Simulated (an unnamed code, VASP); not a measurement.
# Cross-check of K4NCl4 between VASP and the unnamed code, part 2 of 3

One calculation is typed for both programs; each brings its own data sets and cutoff. How far apart do they land?

VASP 6.6.1 and the unnamed code.

So far: Starting point; VASP: single point, RPBE.

**3. The unnamed code: single point, RPBE**

Level of this step: the unnamed code beside VASP: Kohn-Sham DFT, plane waves, RPBE (unnamed code).

The unnamed code runs on its default PAW (the set named soft_2) files.

The same cell, functional, mesh and smearing now go to the unnamed code, which takes its cutoff from its data sets.

input.yaml

```yaml
crystal:
  lattice:
    - [8.9267988484, 0.0, 0.0]
    - [-4.4633994242, 7.7308345772, 0.0]
    - [0.0, 0.0, 24.5665255538]
  atoms:
    - { symbol: Cl, position: [0.16666667, 0.33333333, 0.31546993] }
    - { symbol: Cl, position: [0.16666667, 0.83333333, 0.31546993] }
    - { symbol: Cl, position: [0.66666667, 0.33333333, 0.31546993] }
    - { symbol: Cl, position: [0.66666667, 0.83333333, 0.31546993] }
    - { symbol: Cl, position: [0.497906101, 0.4964070064, 0.5137063192] }
    - { symbol: Cl, position: [0.5069211426, 0.0137934747, 0.5040688052] }
    - { symbol: Cl, position: [0.998478069, 0.4963903814, 0.5136419566] }
    - { symbol: Cl, position: [0.0052841662, 0.0105862681, 0.5178648582] }
    - { symbol: K, position: [0.33333333, 0.16666667, 0.38964302] }
    - { symbol: K, position: [0.33333333, 0.66666667, 0.38964302] }
    - { symbol: K, position: [0.83333333, 0.16666667, 0.38964302] }
    - { symbol: K, position: [0.83333333, 0.66666667, 0.38964302] }
    - { symbol: K, position: [0.6657091991, 0.3313119331, 0.5719327819] }
    - { symbol: K, position: [0.6583111962, 0.8374324031, 0.565481797] }
    - { symbol: K, position: [0.1723820934, 0.3448744868, 0.5764783324] }
    - { symbol: K, position: [0.179084468, 0.8373624463, 0.5654412504] }
    - { symbol: "N", position: [0.3821623946, 0.7646111342, 0.6642975117] }
    - { symbol: "N", position: [0.4324359496, 0.8645008926, 0.6988289579] }
hamiltonian:
  xc: rpbe
  pseudopotentials: { kind: paw }
kpoints:
  mp_grid: { grid: [2, 2, 1] }
scf:
  occupations: { method: gaussian, width: 0.05 }
  n_extra_bands: 8
efield:
  axis: 3
  dipole_correction: true
  ramp_width: 0.04
output:
  forces: true
  eigenvalues: true
  write_density: true
  write_potential: true
  elf: true
  volumetric_format: npy
```

Run with:

```sh
$ dft run input.yaml --threads 8 --pin off --max-ram 18432MiB --backend cpu --events-out ev --progress --plain --runs-dir out
```

Numbers of over 12 decimals in the logs are rounded to 6 here.

The program printed:

```text
scf.n_extra_bands = 8 over 69 filled bands (N_el = 138.0): the run solves 77 bands
Engine: dft, aarch64-unknown-linux-gnu
Pseudopotentials: kind: paw
Pseudopotential: Cl, paw, valence charge 7, recommended cutoff 420 eV (normal), Cl.paw
Pseudopotential: K, paw, valence charge 9, recommended cutoff 420 eV (normal), K.paw
Pseudopotential: N, paw, valence charge 5, recommended cutoff 420 eV (normal), N.paw
Functional definition: RPBE
  parameter kappa = 0.804
  parameter beta = 0.066725
  exchange = rpbe_x(kappa = kappa, mu = beta*pi^2/3)
  correlation = pbe_c(beta = beta)
Crystal: 18 atoms, lattice volume = 1695.375 Å³
Basis set: ecut = 420 eV, 33065 PW (Γ), exchange–correlation on 120×120×360 points (8 copies of the dense FFT grid, shifted against one another)
Bands: 77, of which v1, the nominal top of the filled ones, is band 69 counted from 1 (68 counted from 0)
Symmetry: 1 space group operations
Space group: P1 (ITA 1), of the structure as read, at distance tolerance 1.2e-4 Å
k-points: 4
Non-local potential: Cl, projectors of the file, l = 0: 2, l = 1: 2, l = 2: 2
Non-local potential: K, projectors of the file, l = 0: 3, l = 1: 2, l = 2: 2
Non-local potential: N, projectors of the file, l = 0: 2, l = 1: 2, l = 2: 1
PAW form: soft (Blöchl's): semilocal exchange-correlation on the pseudo side does not see the compensation charge
PAW frozen core: Cl, regenerated for the run's functional, and the local potential with it (the file was generated under x = pbe(κ = 0.804, μ = 0.219515), c = pbe(β = 0.066725))
PAW frozen core: K, regenerated for the run's functional, and the local potential with it (the file was generated under x = pbe(κ = 0.804, μ = 0.219515), c = pbe(β = 0.066725))
PAW frozen core: N, regenerated for the run's functional, and the local potential with it (the file was generated under x = pbe(κ = 0.804, μ = 0.219515), c = pbe(β = 0.066725))
PAW one-centre angular grid: Cl, 110 points (default); XC on 64 Gauss nodes
PAW one-centre angular grid: K, 110 points (default); XC on 64 Gauss nodes
PAW one-centre angular grid: N, 110 points (default); XC on 64 Gauss nodes
Initial density: superposition of atomic densities (neutral atoms: chi_scale 0, normalization atom), corrected by the library's trained network
Initial wavefunctions: pseudopotential atomic-orbital guess
Functional: x = rpbe, c = pbe(β = 0.066725)
SCF iter   1: F=—  HF=-21798.495207 eV  |F-HF|=—  |Δ(HF+E_count)|=         —  Δρ=5.98e-3  dr2=5.92e0  ethr=1.77e-3  p=1.714 e·Å  D=1.83e-1 V/Å  ΔV_dip=-4.50 eV  dr2_dipole=3.10e0  V_vac-E_F(+/−)=3.37/7.87 eV  ⟨swp⟩=11.0  Hψ=1617  notcnv=0
efield: sawtooth ramp at fractional position 0.9871 (placed from the atoms, in the widest stretch of the axis that holds none; the zero of the levels goes with the place), width 0.0400; the density the first Hamiltonian is built on has a dipole p = 1.714 e·Å; the dipole correction subtracts the counter field D = 1.83e-1 V/Å, which shifts the + side's vacuum level by -4.50 eV against the − side's; the planar-averaged density in the ramp window peaks in size at 3.6e-6 e/Å³
preconditioner: auto → Resta (q_TF=auto, 1.796 Å⁻¹)  ε∞=1.8  [insulator: Δε(μ)=1.348 eV  Ē_g=11.077 eV  σ=0.050 eV  W_gap=1.00  n_scr=176 (ndim 8)  ℏωp=9.9 eV  f_vac=0.598  D(μ)=0.00/eV (n_scr^D=0)  ε∞_Penn≈1.8  vacuum switching on, ρ_ref=8.9e-3 e/Å³]
SCF iter   2: F=—  HF=-21852.501951 eV  |F-HF|=—  |Δ(HF+E_count)|=    5.40e1  Δρ=9.76e-2  dr2=3.20e3  ethr=1.77e-3  p=4.314 e·Å  D=4.60e-1 V/Å  ΔV_dip=-11.31 eV  dr2_dipole=2.83e3  V_vac-E_F(+/−)=-2.01/9.30 eV  ⟨swp⟩=10.2  Hψ=1158  notcnv=0  defer=6  recentre
preconditioner: auto → LDOS  [metal: Δε(μ)=0.033 eV  Ē_g=8.080 eV  σ=0.050 eV  W_gap=0.33  n_scr=176 (ndim 8)  ℏωp=8.4 eV  f_vac=0.609  D(μ)=16.49/eV (n_scr^D=64)  β→1.0]
SCF iter   3: F=—  HF=-21798.404685 eV  |F-HF|=—  |Δ(HF+E_count)|=    5.41e1  Δρ=5.47e-3  dr2=5.59e0  ethr=1.77e-3  p=1.727 e·Å  D=1.84e-1 V/Å  ΔV_dip=-4.53 eV  dr2_dipole=3.01e0  V_vac-E_F(+/−)=3.34/7.87 eV  ⟨swp⟩=4.8  Hψ=902  notcnv=0  defer=6
SCF iter   4: F=—  HF=-21798.157065 eV  |F-HF|=—  |Δ(HF+E_count)|=   2.48e-1  Δρ=5.32e-3  dr2=5.24e0  ethr=1.77e-3  p=1.752 e·Å  D=1.87e-1 V/Å  ΔV_dip=-4.59 eV  dr2_dipole=2.94e0  V_vac-E_F(+/−)=3.40/7.99 eV  ⟨swp⟩=2.0  Hψ=382  notcnv=0  defer=13
SCF iter   5: F=—  HF=-21797.823972 eV  |F-HF|=—  |Δ(HF+E_count)|=   3.33e-1  Δρ=4.75e-3  dr2=4.67e0  ethr=1.77e-3  p=1.846 e·Å  D=1.97e-1 V/Å  ΔV_dip=-4.84 eV  dr2_dipole=2.74e0  V_vac-E_F(+/−)=3.27/8.11 eV  ⟨swp⟩=2.0  Hψ=385  notcnv=0  defer=12
SCF iter   6: F=—  HF=-21797.230960 eV  |F-HF|=—  |Δ(HF+E_count)|=   5.93e-1  Δρ=2.34e-3  dr2=1.67e0  ethr=1.77e-3  p=1.986 e·Å  D=2.12e-1 V/Å  ΔV_dip=-5.21 eV  dr2_dipole=1.21e0  V_vac-E_F(+/−)=3.22/8.43 eV  ⟨swp⟩=2.0  Hψ=312  notcnv=0  defer=12
SCF iter   7: F=—  HF=-21800.492384 eV  |F-HF|=—  |Δ(HF+E_count)|=    3.26e0  Δρ=4.00e-2  dr2=1.64e2  ethr=1.21e-3  p=2.158 e·Å  D=2.30e-1 V/Å  ΔV_dip=-5.66 eV  dr2_dipole=6.74e1  V_vac-E_F(+/−)=2.89/8.56 eV  ⟨swp⟩=3.2  Hψ=391  notcnv=0  defer=8  recentre
SCF iter   8: F=—  HF=-21801.698812 eV  |F-HF|=—  |Δ(HF+E_count)|=    1.21e0  Δρ=4.29e-2  dr2=2.30e2  ethr=1.21e-3  p=2.207 e·Å  D=2.36e-1 V/Å  ΔV_dip=-5.79 eV  dr2_dipole=1.06e2  V_vac-E_F(+/−)=2.83/8.62 eV  ⟨swp⟩=3.5  Hψ=390  notcnv=0  defer=4
SCF iter   9: F=—  HF=-21801.563285 eV  |F-HF|=—  |Δ(HF+E_count)|=   1.36e-1  Δρ=4.28e-2  dr2=2.27e2  ethr=1.21e-3  p=2.228 e·Å  D=2.38e-1 V/Å  ΔV_dip=-5.84 eV  dr2_dipole=1.05e2  V_vac-E_F(+/−)=2.79/8.63 eV  ⟨swp⟩=2.0  Hψ=320  notcnv=0  defer=4
SCF iter  10: F=—  HF=-21797.199942 eV  |F-HF|=—  |Δ(HF+E_count)|=    4.36e0  Δρ=2.59e-3  dr2=1.39e0  ethr=1.21e-3  p=2.014 e·Å  D=2.15e-1 V/Å  ΔV_dip=-5.28 eV  dr2_dipole=9.92e-1  V_vac-E_F(+/−)=3.16/8.44 eV  ⟨swp⟩=2.0  Hψ=432  notcnv=0  defer=4
[...]
SCF iter  32: F=—  HF=-21797.541758 eV  |F-HF|=—  |Δ(HF+E_count)|=   8.23e-2  Δρ=5.59e-3  dr2=4.08e0  ethr=7.25e-7  p=2.308 e·Å  D=2.46e-1 V/Å  ΔV_dip=-6.05 eV  dr2_dipole=1.99e0  V_vac-E_F(+/−)=2.33/8.38 eV  ⟨swp⟩=15.5  Hψ=1645  notcnv=0
Mixer restart at iter 32: flushing history
iteration 32: the SCF's residuals had fallen too slowly under its mixing. It goes on by minimising its free energy, and can end on another state than longer mixing would; under `scf.algorithm: density_mixing` no SCF does so, but by `scf.convergence.dm_fallback`
SCF iter  33: F=—  HF=-21797.572428 eV  |F-HF|=—  |Δ(HF+E_count)|=   3.07e-2  Δρ=2.97e-2  dr2=6.60e1  ethr=7.25e-7  p=2.219 e·Å  D=2.37e-1 V/Å  ΔV_dip=-5.82 eV  dr2_dipole=2.21e1  V_vac-E_F(+/−)=2.73/8.55 eV  ⟨swp⟩=8.5  Hψ=2880  notcnv=0
SCF iter  34: F=—  HF=-21797.193118 eV  |F-HF|=—  |Δ(HF+E_count)|=   3.79e-1  Δρ=6.33e-3  dr2=3.36e0  ethr=7.25e-7  p=2.444 e·Å  D=2.61e-1 V/Å  ΔV_dip=-6.41 eV  dr2_dipole=1.16e0  V_vac-E_F(+/−)=2.08/8.49 eV  ⟨swp⟩=8.0  Hψ=1878  notcnv=0
SCF iter  35: F=—  HF=-21797.162693 eV  |F-HF|=—  |Δ(HF+E_count)|=   3.04e-2  Δρ=2.56e-4  dr2=3.29e-3  ethr=7.25e-7  p=2.418 e·Å  D=2.58e-1 V/Å  ΔV_dip=-6.34 eV  dr2_dipole=8.17e-5  V_vac-E_F(+/−)=2.13/8.47 eV  ⟨swp⟩=7.8  Hψ=1395  notcnv=0
SCF iter  36: F=—  HF=-21797.162602 eV  |F-HF|=—  |Δ(HF+E_count)|=   9.09e-5  Δρ=1.52e-5  dr2=5.63e-6  ethr=7.25e-7  p=2.417 e·Å  D=2.58e-1 V/Å  ΔV_dip=-6.34 eV  dr2_dipole=2.12e-7  V_vac-E_F(+/−)=2.14/8.47 eV  ⟨swp⟩=5.8  Hψ=1005  notcnv=0
SCF iter  37: F=—  HF=-21797.162601 eV  |F-HF|=—  |Δ(HF+E_count)|=   9.36e-7  Δρ=3.29e-6  dr2=3.73e-7  ethr=4.08e-9  p=2.416 e·Å  D=2.58e-1 V/Å  ΔV_dip=-6.34 eV  dr2_dipole=1.85e-8  V_vac-E_F(+/−)=2.14/8.47 eV  ⟨swp⟩=3.0  Hψ=950  notcnv=0
SCF iter  38: F=—  HF=-21797.162601 eV  |F-HF|=—  |Δ(HF+E_count)|=   8.66e-8  Δρ=1.70e-6  dr2=1.07e-7  ethr=2.70e-10  p=2.416 e·Å  D=2.58e-1 V/Å  ΔV_dip=-6.34 eV  dr2_dipole=5.59e-9  V_vac-E_F(+/−)=2.14/8.47 eV  ⟨swp⟩=1.5  Hψ=845  notcnv=0
SCF iter  39: F=-21797.162601 eV  HF=-21797.162601 eV  |F-HF|=1.04e-8  |Δ(HF+E_count)|=   1.99e-8  Δρ=5.02e-7  dr2=1.07e-8  ethr=7.25e-11  p=2.416 e·Å  D=2.58e-1 V/Å  ΔV_dip=-6.34 eV  dr2_dipole=1.18e-9  V_vac-E_F(+/−)=2.14/8.47 eV  ⟨swp⟩=7.5  Hψ=2233  notcnv=0
SCF iter  40: F=-21797.162601 eV  HF=-21797.162601 eV  |F-HF|=1.04e-8  |Δ(HF+E_count)|=  1.46e-11  Δρ=5.02e-7  dr2=1.07e-8  ethr=7.73e-12  p=2.416 e·Å  D=2.58e-1 V/Å  ΔV_dip=-6.34 eV  dr2_dipole=1.18e-9  V_vac-E_F(+/−)=2.14/8.47 eV  ⟨swp⟩=7.0  Hψ=2197  notcnv=0
SCF 1 converged in 40 iterations: F = -21797.162601 eV  dr2 = 1.07e-8
  greatest PAW one-centre occupation: 0.988 electrons in one spin orbital (limit 2), on the K atom at site 12 (counted from 0), in its partial waves of l = 0
WARN: The output density's exchange-correlation potential varies sharply where the density is thin. Do not read a vacuum level from v_tot or v_xc, or from such a field of the output density. On a cell that repeats whose density bears no net charge and no dipole along the vacuum's axis use v_es (v_loc + v_h of the components); under efield.dipole_correction with no amplitude use v_es + v_field, which holds any externa [...]
SCF converged after 40 iterations
Free energy (F): -21797.162601 eV
Harris-Foulkes:  -21797.162601 eV  (|F-HF|=1.04e-8)
Internal energy: -21797.122150 eV  (E = F + TS)
E sigma→0 (E₀):  -21797.142376 eV
Entropy (-TS):   -0.040451 eV (-2.247 meV/atom)
Fermi energy:    -2.053178 eV
Dipole field:    D = 0.257881 V/Å  (p = 2.416150 e·Å, saw-weighted, corrected)
Work function:   Φ+ = 2.1380 eV   Φ− = 8.4732 eV
Levels:          The Fermi level and band energies are counted from a zero that moves with the ramp; work functions are not
--- Per-component energies (eV) ---
  E_band       = -1896.036079
  E_kinetic    = 3572.113197
  E_local      = -46436.618535  (includes V_loc(G=0)·N_el)
  E_nonlocal   = 410.324761
  E_hartree    = 21601.714843
  E_xc         = -2066.404826
  E_vxc        = -2447.272279  (∫ρ·V_xc dr)
  E_paw        = -11839.374054  (= ΣΔE_a)
  E_vpaw       = -233.175108  (= ΣTr[D̂ρ^β])
  E_aug_tail   = 0.000847  (compensation charges beyond the density's cutoff)
  E_efield     = 0.311540  (sawtooth field / dipole correction)
  E_vefield    = 35.160953  (∫n·V_field dr)
  E_ewald      = 12961.576511
  E_core_change = -0.766435  (= ΣΔE_core)
  E_smearing   = -0.040451  (= −TS)
  E_closure    = -0.000000  (closes the sum)
  Σ components = -21797.162601   (vs F -21797.162601, Δ=0.00e0)
--- Forces (eV/Å), atoms counted from 1 ---
  atom   1  Cl     0.00005904     0.00269342     0.91357896
  atom   2  Cl    -0.00977418    -0.00751649     0.92943109
  atom   3  Cl    -0.00005992     0.01438992     0.90346137
  atom   4  Cl     0.00977518    -0.00758577     0.92939819
  atom   5  Cl    -0.00488686     0.01122535     0.04639763
  atom   6  Cl    -0.00019799    -0.02333824     0.05187979
  atom   7  Cl     0.00517266     0.01115404     0.04582594
  atom   8  Cl     0.00000867     0.00407767     0.07488696
  atom   9  K      0.01954658     0.01039102    -0.85930951
  atom  10  K     -0.00004927     0.00166769    -0.88986388
  atom  11  K     -0.01954474     0.01045095    -0.85916422
  atom  12  K      0.00005917    -0.02099238    -0.89929837
  atom  13  K     -0.00036461     0.00317889    -0.11929268
  atom  14  K     -0.00056327    -0.00000125    -0.05613540
  atom  15  K      0.00005894     0.00849904    -0.07298549
  atom  16  K      0.00073857     0.00028903    -0.05614364
  atom  17  N      0.00384370     0.98796291     1.07862157
  atom  18  N     -0.00382176    -1.00654805    -1.16130128
  max |Σ_I F_I| component: 1.30e-5 eV/Å
--- Band table (eV) ---
  k-point 0: bands = [... 65 lower, -2.1584, -2.1580, -2.1576, -2.0515, -2.0514, -1.9799, -1.8302, -0.3866, ... 4 higher]
  k-point 1: bands = [... 65 lower, -2.2796, -2.2773, -2.1061, -2.1044, -1.9626, -1.9352, -1.7409, -1.3314, ... 4 higher]
  k-point 2: bands = [... 65 lower, -2.2787, -2.2784, -2.1054, -2.1051, -2.0256, -1.9524, -1.6683, -1.3097, ... 4 higher]
  k-point 3: bands = [... 65 lower, -2.2787, -2.2784, -2.1054, -2.1051, -2.0258, -1.9529, -1.6674, -1.3100, ... 4 higher]
```

The job ended after 98 s (8 threads of Arm Neoverse V2, shared host; peak memory 3.4 GiB).

Reading the cycles: dr2 is the Hartree energy of the density residual (eV), the measure of convergence; HF is the Harris–Foulkes estimate of the energy, which meets the free energy F at convergence.

**4. Comparison**

Known differences besides the potentials themselves: the data sets hold 138 valence electrons in the unnamed code (default PAW (the set named soft_2) files) and 122 in VASP; the cutoff is 420 eV in the unnamed code and 400 eV in VASP (PREC = Normal, projectors in real space); the unnamed code makes its cores anew for this functional, VASP keeps those of its PBE data sets; VASP leaves aspherical gradient terms in its spheres out (LASPH is not set), the unnamed code keeps them. Total energies have different zeros and are not compared.

Both answers:

| quantity | unnamed code | VASP | difference |
| --- | --- | --- | --- |
| work function, lower of the two faces (eV) | 2.14 | 2.13 | 0.00 |
| work function, higher of the two faces (eV) | 8.47 | 8.47 | +0.01 |

Forces on 8 of the 18 atoms, those with the largest forces and the largest differences (eV/Å; atoms numbered as in POSCAR):

| atom | unnamed code x, y, z | VASP x, y, z |
| --- | --- | --- |
| Cl1 | 0.000, 0.003, 0.914 | 0.000, 0.003, 0.880 |
| Cl2 | -0.010, -0.008, 0.929 | -0.010, -0.008, 0.896 |
| Cl3 | 0.000, 0.014, 0.903 | 0.000, 0.014, 0.870 |
| Cl4 | 0.010, -0.008, 0.929 | 0.010, -0.008, 0.896 |
| Cl7 | 0.005, 0.011, 0.046 | 0.005, 0.004, -0.028 |
| K12 | 0.000, -0.021, -0.899 | 0.000, -0.021, -0.871 |
| N17 | 0.004, 0.988, 1.079 | 0.000, -0.027, -0.016 |
| N18 | -0.004, -1.007, -1.161 | 0.000, 0.007, -0.045 |

The forces differ by 290 meV/Å r.m.s., which is 86.8 % of the r.m.s. force of 0.33 eV/Å (both taken over all components). VASP's log warns that it found no field-free region in the vacuum, so its work functions are uncertain.

**5. What the set-up changes**

Further runs change the set-up of one program: the unnamed code's method, potentials or start, or VASP's data sets, cutoff or form of LDA. The table gives the unnamed code less VASP for each quantity, since a change that brings one quantity closer may part another.

```
                                        run  r.m.s. force difference (meV/Å)  work function, lower of the two faces (eV)  work function, higher of the two faces (eV)
                                   as above                              290                                      0.0033                                       0.0075
                       cores kept as stored                              291                                      0.0029                                       0.0081
   unnamed's larger PAW set (cutoff 900 eV)                              310                                      0.0015                                       0.0081
norm-conserving potentials (cutoff 1240 eV)                              365                                       0.014                                        0.013
```

Wall times of the further runs, in the table's order: the unnamed code 59 s, the unnamed code 35 s and the unnamed code 64 s, on 8 threads of Arm Neoverse V2, shared host.

**6. The unnamed code: single point, PBE**

A single point gives forces, pressure and levels at one fixed geometry, so differences don't come from the geometry; what else differs is listed under the comparison.

Edit input.yaml of step 3 so:

```diff
@@ -25,3 +25,3 @@
 hamiltonian:
-  xc: rpbe
+  xc: pbe
   pseudopotentials: { kind: paw }
@@ -39,5 +39 @@
   eigenvalues: true
-  write_density: true
-  write_potential: true
-  elf: true
-  volumetric_format: npy
```

The program printed:

```text
[...]
Crystal: 18 atoms, lattice volume = 1695.375 Å³
Basis set: ecut = 420 eV, 33065 PW (Γ), exchange–correlation on 120×120×360 points (8 copies of the dense FFT grid, shifted against one another)
Bands: 77, of which v1, the nominal top of the filled ones, is band 69 counted from 1 (68 counted from 0)
Symmetry: 1 space group operations
[...]
k-point 1: bands = [... 65 lower, -2.3854, -2.3829, -2.2046, -2.2029, -2.0621, -2.0352, -1.8163, -1.4044, ... 4 higher]
  k-point 2: bands = [... 65 lower, -2.3843, -2.3840, -2.2039, -2.2035, -2.1216, -2.0522, -1.7349, -1.4004, ... 4 higher]
  k-point 3: bands = [... 65 lower, -2.3843, -2.3840, -2.2039, -2.2035, -2.1217, -2.0527, -1.7339, -1.4007, ... 4 higher]
[key lines of the parts left out:]
SCF converged after 47 iterations
Free energy (F): -21728.680643 eV
Fermi energy:    -2.150390 eV
Dipole field:    D = 0.257425 V/Å  (p = 2.411872 e·Å, saw-weighted, corrected)
Work function:   Φ+ = 2.2013 eV   Φ− = 8.5254 eV
```

It took 14 s on 8 threads; peak memory 3.1 GiB.

(Part 2 of 3 ends here.)

[Lines on the potential files, build, host, timing and source positions are cut from VASP's logs without a mark.]

[Logs are printed without paths, hosts, clocks, repeated set-up lines and the standing remarks that a program may print on its own settings, such as how far it seeks lower states.]

[Hosts, paths, dates, database ids (printed as entryN), source tags and the programs' standing remarks are cut or masked in the printed files.]
